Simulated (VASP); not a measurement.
# NiAu3 (Pm-3m) in VASP: further runs

The runs below take NiAu3 through single point, with PBEsol.

Program: VASP 6.6.1. These are calculated values, not measurements. Logs are shortened: lines on timing, memory, paths and dates and some standing lists are left out, and cuts for length are marked.

### Step 1. The cell of the first run

Symmetry: Pm-3m, No. 221, cubic system. Conventional cell: a = 4.028 Å, b = 4.028 Å, c = 4.028 Å, α = 90.00°, β = 90.00°, γ = 90.00°. Au (site symmetry 4/mmm) has 8 Au at 2.85 Å and 4 Ni at 2.85 Å within 3.8 Å. Within 3.8 Å of Ni (site symmetry m-3m) lie 12 Au at 2.85 Å.

### Step 2. Single point, PBEsol, collinear spin, ferromagnetic start (16.34 Å³/atom)

File INCAR:

```
SYSTEM = NiAu3
PREC = Accurate
ENCUT = 520
EDIFF = 1E-6
ISMEAR = -1
SIGMA = 0.05
LREAL = .FALSE.
LASPH = .TRUE.
NELM = 150
ALGO = Normal
ISIF = 2
LWAVE = .FALSE.
LCHARG = .FALSE.
ISPIN = 2
MAGMOM = 0 0 0 1
LORBIT = 11
LMAXMIX = 4
GGA = PS
NBANDS = 34
```

File KPOINTS:

```
regular mesh
0
G
  7 7 7
  0 0 0
```

File POSCAR:

```
NiAu3
1.0
    4.0281680000      0.0000000000      0.0000000000
    0.0000000000      4.0281680000      0.0000000000
    0.0000000000      0.0000000000      4.0281680000
Au Ni
3 1
Direct
    0.5000000000      0.5000000000      0.0000000000
    0.0000000000      0.5000000000      0.5000000000
    0.5000000000      0.0000000000      0.5000000000
    0.0000000000      0.0000000000      0.0000000000
```

Potentials or basis: VASP PAW PBE potentials, release 64 (Au, Ni).

Launch:

```console
cat potpaw_PBE.64/Au/POTCAR potpaw_PBE.64/Ni/POTCAR > POTCAR
mpirun -np 1 vasp_std > vasp.out
```

OUTCAR:

```text
SYSTEM = NiAu3
   PREC = Accurate
   ENCUT = 520
   EDIFF = 1E-6
   ISMEAR = -1
   LREAL = .FALSE.
   LASPH = .TRUE.
   NELM = 150
   ISIF = 2
   ISPIN = 2
   LORBIT = 11
   GGA = PS

 ion  position               nearest neighbor table
   1  0.500  0.500  0.000-   2 2.85   3 2.85   4 2.85   2 2.85   3 2.85   3 2.85   4 2.85   3 2.85
                             2 2.85   4 2.85   2 2.85   4 2.85
   2  0.000  0.500  0.500-   1 2.85   3 2.85   4 2.85   1 2.85   4 2.85   3 2.85   4 2.85   4 2.85
                             1 2.85   3 2.85   1 2.85   3 2.85
   3  0.500  0.000  0.500-   1 2.85   2 2.85   4 2.85   1 2.85   4 2.85   1 2.85   2 2.85   1 2.85
                             2 2.85   4 2.85   4 2.85   2 2.85
   4  0.000  0.000  0.000-   1 2.85   2 2.85   3 2.85   2 2.85   3 2.85   1 2.85   2 2.85   2 2.85
                             1 2.85   3 2.85   3 2.85   1 2.85

  LATTYP: Found a simple cubic cell.
 ALAT       =     4.0281680000

  Lattice vectors:

 A1 = (   4.0281680000,   0.0000000000,   0.0000000000)
 A2 = (   0.0000000000,   4.0281680000,   0.0000000000)
 A3 = (   0.0000000000,   0.0000000000,   4.0281680000)

Analysis of symmetry for initial positions (statically):
=====================================================================
 Subroutine PRICEL returns:
 Original cell was already a primitive cell.

 Routine SETGRP: Setting up the symmetry group for a
 simple cubic supercell.

 Subroutine GETGRP returns: Found 48 space group operations
 (whereof 48 operations were pure point group operations)
 out of a pool of 48 trial point group operations.

The static configuration has the point symmetry O_h .

Analysis of symmetry for dynamics (positions and initial velocities):
=====================================================================
 Subroutine PRICEL returns:
 Original cell was already a primitive cell.

 Routine SETGRP: Setting up the symmetry group for a
 simple cubic supercell.

 Subroutine GETGRP returns: Found 48 space group operations
 (whereof 48 operations were pure point group operations)
 out of a pool of 48 trial point group operations.

The dynamic configuration has the point symmetry O_h .

Analysis of structural, dynamic, and magnetic symmetry:
=====================================================================
 Subroutine PRICEL returns:
 Original cell was already a primitive cell.

 Routine SETGRP: Setting up the symmetry group for a
 simple cubic supercell.

 Subroutine GETGRP returns: Found 48 space group operations
 (whereof 48 operations were pure point group operations)
 out of a pool of 48 trial point group operations.

The overall configuration has the point symmetry O_h .

 Subroutine INISYM returns: Found 48 space group operations
[... 127 lines left out ...]
 spin polarized calculation
  energy-cutoff  :      520.00
  volume of cell :       65.36
 maximum number of plane-waves:      1791
 NGX is ok and might be reduce to    30
   NGX = 15   NGY = 15   NGZ = 15

 number of electron      42.9999990 magnetization      -0.0071731

 number of electron      42.9999989 magnetization       0.0024511

 Free energy of the ion-electron system (eV)
  ---------------------------------------------------
  ext. energy  EPLUGINS =         0.00000000
  ---------------------------------------------------
  free energy    TOTEN  =       -17.49925992 eV

  energy without entropy =      -17.48115082  energy(sigma->0) =      -17.49020537

 E-fermi :   8.3954     XC(G=0): -12.6678

 val. band max:        8.3376144366   @ k =   0.0000   0.0000   0.0000
 cond. band min:       8.4854297759   @ k =   0.2857   0.1429   0.1429
 fundamental gap:      0.1478153392
 Fermi energy:         8.3953945033

 spin component 1

 k-point     1 :       0.0000    0.0000    0.0000
  band No.  band energies     occupation
      1      -0.9319      1.00000
      2       1.4797      1.00000
      3       2.2377      1.00000
      4       2.2377      1.00000
      5       2.2377      1.00000
      6       2.3889      1.00000
[... 709 lines left out ...]
     32      23.7920      0.00000
     33      24.8892      0.00000
 Fermi energy:         8.3953945033

 spin component 2

 k-point     1 :       0.0000    0.0000    0.0000
  band No.  band energies     occupation
      1      -0.9320      1.00000
      2       1.4796      1.00000
      3       2.2377      1.00000
      4       2.2377      1.00000
      5       2.2377      1.00000
      6       2.3889      1.00000
[... 709 lines left out ...]
     32      23.7918      0.00000
     33      24.8962      0.00000
 [bands above 33 left out]

------------------------ aborting loop because EDIFF is reached ----------------------------------------

  FORCE on cell =-STRESS in cart. coord.  units (eV):
  Direction    XX          YY          ZZ          XY          YZ          ZX
  --------------------------------------------------------------------------------------
  -------------------------------------------------------------------------------------
  Total       -3.8064159     -3.8064159     -3.8064159      0.0000000      0.0000000     -0.0000000
  in kB      -93.3048224    -93.3048224    -93.3048224      0.0000000      0.0000000     -0.0000000
  external PRESSURE =     -93.3048224 kB  Pullay stress =       0.0000000 kB

 VOLUME and BASIS-vectors are now :
 -----------------------------------------------------------------------------
  energy-cutoff  :      520.00
  volume of cell :       65.36
      direct lattice vectors                 reciprocal lattice vectors
     4.028168000  0.000000000  0.000000000     0.248251811  0.000000000  0.000000000
     0.000000000  4.028168000  0.000000000     0.000000000  0.248251811  0.000000000
     0.000000000  0.000000000  4.028168000     0.000000000  0.000000000  0.248251811

 POSITION                                       TOTAL-FORCE (eV/Angst)
 -----------------------------------------------------------------------------------
      2.01408      2.01408      0.00000         0.000000      0.000000      0.000000
      0.00000      2.01408      2.01408         0.000000      0.000000      0.000000
      2.01408      0.00000      2.01408         0.000000      0.000000      0.000000
      0.00000      0.00000      0.00000         0.000000      0.000000      0.000000
 -----------------------------------------------------------------------------------
    total drift:                                0.000000      0.000000     -0.000000

  FREE ENERGIE OF THE ION-ELECTRON SYSTEM (eV)
  ---------------------------------------------------
  free  energy   TOTEN  =       -17.4992599177 eV

  energy  without entropy=      -17.4811508164  energy(sigma->0) =      -17.49020537

 total charge

# of ion       s       p       d       tot
------------------------------------------
    1        0.560   0.369   8.708   9.637
    2        0.560   0.369   8.708   9.637
    3        0.560   0.369   8.708   9.637
    4        0.327   0.273   8.399   9.000
--------------------------------------------------
tot          2.007   1.381  34.522  37.910

 magnetization (x)

# of ion       s       p       d       tot
------------------------------------------
    1       -0.000  -0.000  -0.000  -0.000
    2       -0.000  -0.000  -0.000  -0.000
    3       -0.000  -0.000  -0.000  -0.000
    4        0.000  -0.000   0.002   0.002
--------------------------------------------------
tot         -0.000  -0.000   0.002   0.002
```

OSZICAR:

```text
N       E                     dE             d eps       ncg     rms          rms(c)
DAV:   1     0.315612351984E+03    0.31561E+03   -0.20279E+04  2720   0.137E+03
DAV:   2    -0.256944946170E+01   -0.31818E+03   -0.29463E+03  2772   0.319E+02
DAV:   3    -0.189736677166E+02   -0.16404E+02   -0.15737E+02  3050   0.776E+01
DAV:   4    -0.192480586269E+02   -0.27439E+00   -0.27402E+00  3072   0.944E+00
DAV:   5    -0.192549525710E+02   -0.68939E-02   -0.68933E-02  3216   0.160E+00    0.173E+01
DAV:   6    -0.183761859836E+02    0.87877E+00   -0.94014E+00  3292   0.289E+01    0.124E+01
DAV:   7    -0.190311352072E+02   -0.65495E+00   -0.14939E+01  3142   0.576E+01    0.197E+01
DAV:   8    -0.175358757894E+02    0.14953E+01   -0.11629E+01  3518   0.180E+01    0.456E+00
DAV:   9    -0.175301965029E+02    0.56793E-02   -0.75577E-01  3650   0.692E+00    0.316E+00
DAV:  10    -0.175006801721E+02    0.29516E-01   -0.31073E-01  3540   0.359E+00    0.634E-01
DAV:  11    -0.175003670023E+02    0.31317E-03   -0.27156E-03  3410   0.330E-01    0.406E-01
DAV:  12    -0.174994638486E+02    0.90315E-03   -0.22117E-03  3672   0.307E-01    0.184E-01
DAV:  13    -0.174992549872E+02    0.20886E-03   -0.95535E-04  4094   0.188E-01    0.443E-02
DAV:  14    -0.174992538815E+02    0.11057E-05   -0.32393E-05  3534   0.315E-02    0.254E-02
DAV:  15    -0.174992575311E+02   -0.36497E-05   -0.37665E-05  2054   0.293E-02    0.132E-02
DAV:  16    -0.174992593043E+02   -0.17731E-05   -0.12444E-05  1992   0.200E-02    0.624E-03
DAV:  17    -0.174992599177E+02   -0.61341E-06   -0.23220E-06  1462   0.840E-03
   1 F= -.17499260E+02 E0= -.17490205E+02  d E =-.181091E-01  mag=     0.0006
```

It took 50 s on 1 thread of Intel Xeon 6975P-C (Granite Rapids), shared host; peak memory 0.22 GiB.

Results:

```
Free energy                                           : -17.4993 eV
Pressure                                              : -9.3 GPa
Net moment                                            : 0.00 μB per cell
Valence electrons inside the program's atomic spheres : Au 9.64; Ni 9.00
```

Levels at points of the mesh, in eV from the Fermi level:
Spin up:
| k point | band 17 | band 18 | band 19 | band 20 | band 21 | band 22 | band 23 | band 24 | band 25 | band 26 |
| --- | --- | --- | --- | --- | --- | --- | --- | --- | --- | --- |
| (0.00, 0.00, 0.00) | -0.30 | -0.30 | -0.06 | -0.06 | -0.06 | 1.41 | 1.41 | 1.41 | 6.00 | 6.00 |
Spin down:
```csv
k point,band 17,band 18,band 19,band 20,band 21,band 22,band 23,band 24,band 25,band 26
"(0.00, 0.00, 0.00)",-0.30,-0.30,-0.06,-0.06,-0.06,1.41,1.41,1.41,6.00,6.00
```

Caveat: the cell stands under tension; the moments typed at the start vanished in this run; the PAW data sets were made with another functional, which shifts forces and pressure a little; spin-orbit coupling is left out, which moves the levels of the heavy elements.

### Step 3. Single point, PBEsol, collinear spin, ferromagnetic start (16.67 Å³/atom)

This run uses another cell than the first one, of 16.67 Å³/atom.

File INCAR:

```
SYSTEM = NiAu3
  PREC = Accurate
  ENCUT = 520
  EDIFF = 1E-7
  ISMEAR = -1
  SIGMA = 0.05
  LREAL = .FALSE.
  LASPH = .TRUE.
  NELM = 150
  ALGO = Fast
  ISIF = 2
  LWAVE = .FALSE.
  LCHARG = .TRUE.
  ISPIN = 2
  MAGMOM = 0 0 0 1
  LORBIT = 11
  LMAXMIX = 4
  GGA = PS
  LELF = .TRUE.
  LVHAR = .TRUE.
  NBANDS = 34
```

KPOINTS is that of step 2.

File POSCAR:

```
NiAu3
1.0
    4.0548453867      0.0000000000      0.0000000000
    0.0000000000      4.0548453867      0.0000000000
    0.0000000000      0.0000000000      4.0548453867
Au Ni
3 1
Direct
    0.5000000000      0.5000000000      0.0000000000
    0.0000000000      0.5000000000      0.5000000000
    0.5000000000      0.0000000000      0.5000000000
    0.0000000000      0.0000000000      0.0000000000
```

Potentials or basis: VASP PAW PBE potentials, release 64 (Au, Ni).

Launch:

```console
cat potpaw_PBE.64/Au/POTCAR potpaw_PBE.64/Ni/POTCAR > POTCAR
mpirun -np 1 vasp_std > vasp.out
```

OUTCAR:

```text
SYSTEM = NiAu3
   PREC = Accurate
   ENCUT = 520
   EDIFF = 1E-7
   ISMEAR = -1
   LREAL = .FALSE.
   LASPH = .TRUE.
   NELM = 150
   ISIF = 2
   ISPIN = 2
   LORBIT = 11
   GGA = PS

 ion  position               nearest neighbor table
   1  0.500  0.500  0.000-   2 2.87   3 2.87   4 2.87   2 2.87   3 2.87   3 2.87   4 2.87   3 2.87
                             2 2.87   4 2.87   2 2.87   4 2.87
   2  0.000  0.500  0.500-   1 2.87   3 2.87   4 2.87   1 2.87   4 2.87   3 2.87   4 2.87   4 2.87
                             1 2.87   3 2.87   1 2.87   3 2.87
   3  0.500  0.000  0.500-   1 2.87   2 2.87   4 2.87   1 2.87   4 2.87   1 2.87   2 2.87   1 2.87
                             2 2.87   4 2.87   4 2.87   2 2.87
   4  0.000  0.000  0.000-   1 2.87   2 2.87   3 2.87   2 2.87   3 2.87   1 2.87   2 2.87   2 2.87
                             1 2.87   3 2.87   3 2.87   1 2.87

  LATTYP: Found a simple cubic cell.
[... 1669 lines left out ...]
 -----------------------------------------------------------------------------------
      2.02742      2.02742      0.00000         0.000000      0.000000      0.000000
      0.00000      2.02742      2.02742         0.000000      0.000000      0.000000
      2.02742      0.00000      2.02742         0.000000      0.000000      0.000000
      0.00000      0.00000      0.00000         0.000000      0.000000      0.000000
 -----------------------------------------------------------------------------------
    total drift:                                0.000000      0.000000     -0.000000

  FREE ENERGIE OF THE ION-ELECTRON SYSTEM (eV)
  ---------------------------------------------------
  free  energy   TOTEN  =       -17.4138150011 eV

  energy  without entropy=      -17.3945116667  energy(sigma->0) =      -17.40416333

 total charge

# of ion       s       p       d       tot
------------------------------------------
    1        0.554   0.354   8.706   9.614
    2        0.554   0.354   8.706   9.614
    3        0.554   0.354   8.706   9.614
    4        0.321   0.261   8.392   8.975
--------------------------------------------------
tot          1.983   1.322  34.511  37.816

 magnetization (x)

# of ion       s       p       d       tot
------------------------------------------
    1       -0.000  -0.000  -0.000  -0.000
    2       -0.000  -0.000  -0.000  -0.000
    3       -0.000  -0.000  -0.000  -0.000
    4       -0.000  -0.000   0.000   0.000
--------------------------------------------------
tot         -0.000  -0.000   0.000   0.000
```

OSZICAR:

```text
N       E                     dE             d eps       ncg     rms          rms(c)
DAV:   1     0.311895649293E+03    0.31190E+03   -0.20261E+04  2736   0.136E+03
DAV:   2    -0.286975145314E+01   -0.31477E+03   -0.29037E+03  2774   0.316E+02
DAV:   3    -0.188918991164E+02   -0.16022E+02   -0.15428E+02  3092   0.765E+01
[... 13 lines left out ...]
RMM:  17    -0.174138112160E+02   -0.67359E-05   -0.52014E-06  3019   0.106E-02    0.145E-02
RMM:  18    -0.174138142565E+02   -0.30405E-05   -0.40293E-06  3077   0.961E-03    0.526E-03
RMM:  19    -0.174138148434E+02   -0.58695E-06   -0.99049E-07  2707   0.459E-03    0.261E-03
RMM:  20    -0.174138149812E+02   -0.13777E-06   -0.38710E-07  2406   0.268E-03    0.732E-04
RMM:  21    -0.174138150011E+02   -0.19861E-07   -0.74824E-08  1689   0.138E-03
   1 F= -.17413815E+02 E0= -.17404163E+02  d E =-.193033E-01  mag=     0.0000
```

It took 60 s on 1 thread of Intel Xeon 6975P-C (Granite Rapids), shared host; peak memory 0.21 GiB.

Results:

| Quantity | Value |
| --- | --- |
| Free energy | -17.4138 eV |
| Pressure | -11.7 GPa |
| Net moment | 0.00 μB per cell |
| Valence electrons inside the program's atomic spheres | Au 9.61; Ni 8.97 |

Caveat: the cell stands under tension; the moments typed at the start vanished in this run; the PAW data sets were made with another functional, which shifts forces and pressure a little; spin-orbit coupling is left out, which moves the levels of the heavy elements.

### Step 4. Single point, PBEsol, collinear spin, ferromagnetic start (16.99 Å³/atom)

This run uses another cell than the first one, of 16.99 Å³/atom.

File INCAR:

```
SYSTEM = NiAu3
  PREC = Accurate
  ENCUT = 520
  EDIFF = 1E-6
  ISMEAR = -1
  SIGMA = 0.05
  LREAL = .False.
  LASPH = .True.
  NELM = 150
  ALGO = Normal
  ISIF = 2
  LWAVE = .False.
  LCHARG = .False.
  ISPIN = 2
  MAGMOM = 0 0 0 1
  LORBIT = 11
  LMAXMIX = 4
  GGA = PS
  NBANDS = 34
```

File KPOINTS:

```
regular mesh
0
Gamma
  7 7 7
  0 0 0
```

File POSCAR:

```
NiAu3
1.0
    4.0811762894      0.0000000000      0.0000000000
    0.0000000000      4.0811762894      0.0000000000
    0.0000000000      0.0000000000      4.0811762894
Au Ni
3 1
Direct
    0.5000000000      0.5000000000      0.0000000000
    0.0000000000      0.5000000000      0.5000000000
    0.5000000000      0.0000000000      0.5000000000
    0.0000000000      0.0000000000      0.0000000000
```

Launch:

```console
cat potpaw_PBE.64/Au/POTCAR potpaw_PBE.64/Ni/POTCAR > POTCAR
mpirun -np 1 vasp_std > vasp.out
```

It took 55 s on 1 thread of Intel Xeon 6975P-C (Granite Rapids), shared host; peak memory 0.22 GiB.

It converged, with:

```
Free energy                                           : -17.3102 eV
Pressure                                              : -13.8 GPa
Net moment                                            : 0.00 μB per cell
Valence electrons inside the program's atomic spheres : Au 9.59; Ni 8.95
```

Levels at points of the mesh, in eV from the Fermi level:
Spin up:
```csv
k point,band 19,band 20,band 21,band 22,band 23,band 24
"(0.00, 0.00, 0.00)",-0.06,-0.06,-0.06,1.49,1.49,1.49
```
Spin down:
```csv
k point,band 19,band 20,band 21,band 22,band 23,band 24
"(0.00, 0.00, 0.00)",-0.06,-0.06,-0.06,1.49,1.49,1.49
```

Caveat: the cell stands under tension; the moments typed at the start vanished in this run; the PAW data sets were made with another functional, which shifts forces and pressure a little; spin-orbit coupling is left out, which moves the levels of the heavy elements.

### Step 5. The runs side by side

```tsv
cell	gap on the mesh (eV)	pressure (GPa)	moment (μB)
a = 4.028 Å, 4 atoms	none	-9.3	0.00
a = 4.055 Å, 4 atoms	none	-11.7	0.00
a = 4.081 Å, 4 atoms	none	-13.8	0.00
```

Alike in all rows: task single point; level PBEsol; potentials or basis VASP PAW PBE potentials, release 64 (Au, Ni); spin collinear, ferromagnetic start; k mesh 7 × 7 × 7; cutoff (eV) 520; smearing fermi-dirac 0.05 eV.

Caveats: the cell stands under tension; the moments typed at the start vanished in this run; the PAW data sets were made with another functional, which shifts forces and pressure a little; spin-orbit coupling is left out, which moves the levels of the heavy elements.

Total energies depend on the potentials used, so only differences within one code and one set of settings carry meaning.

The gap in the log of VASP goes by the Fermi energy; the results here count the filled bands.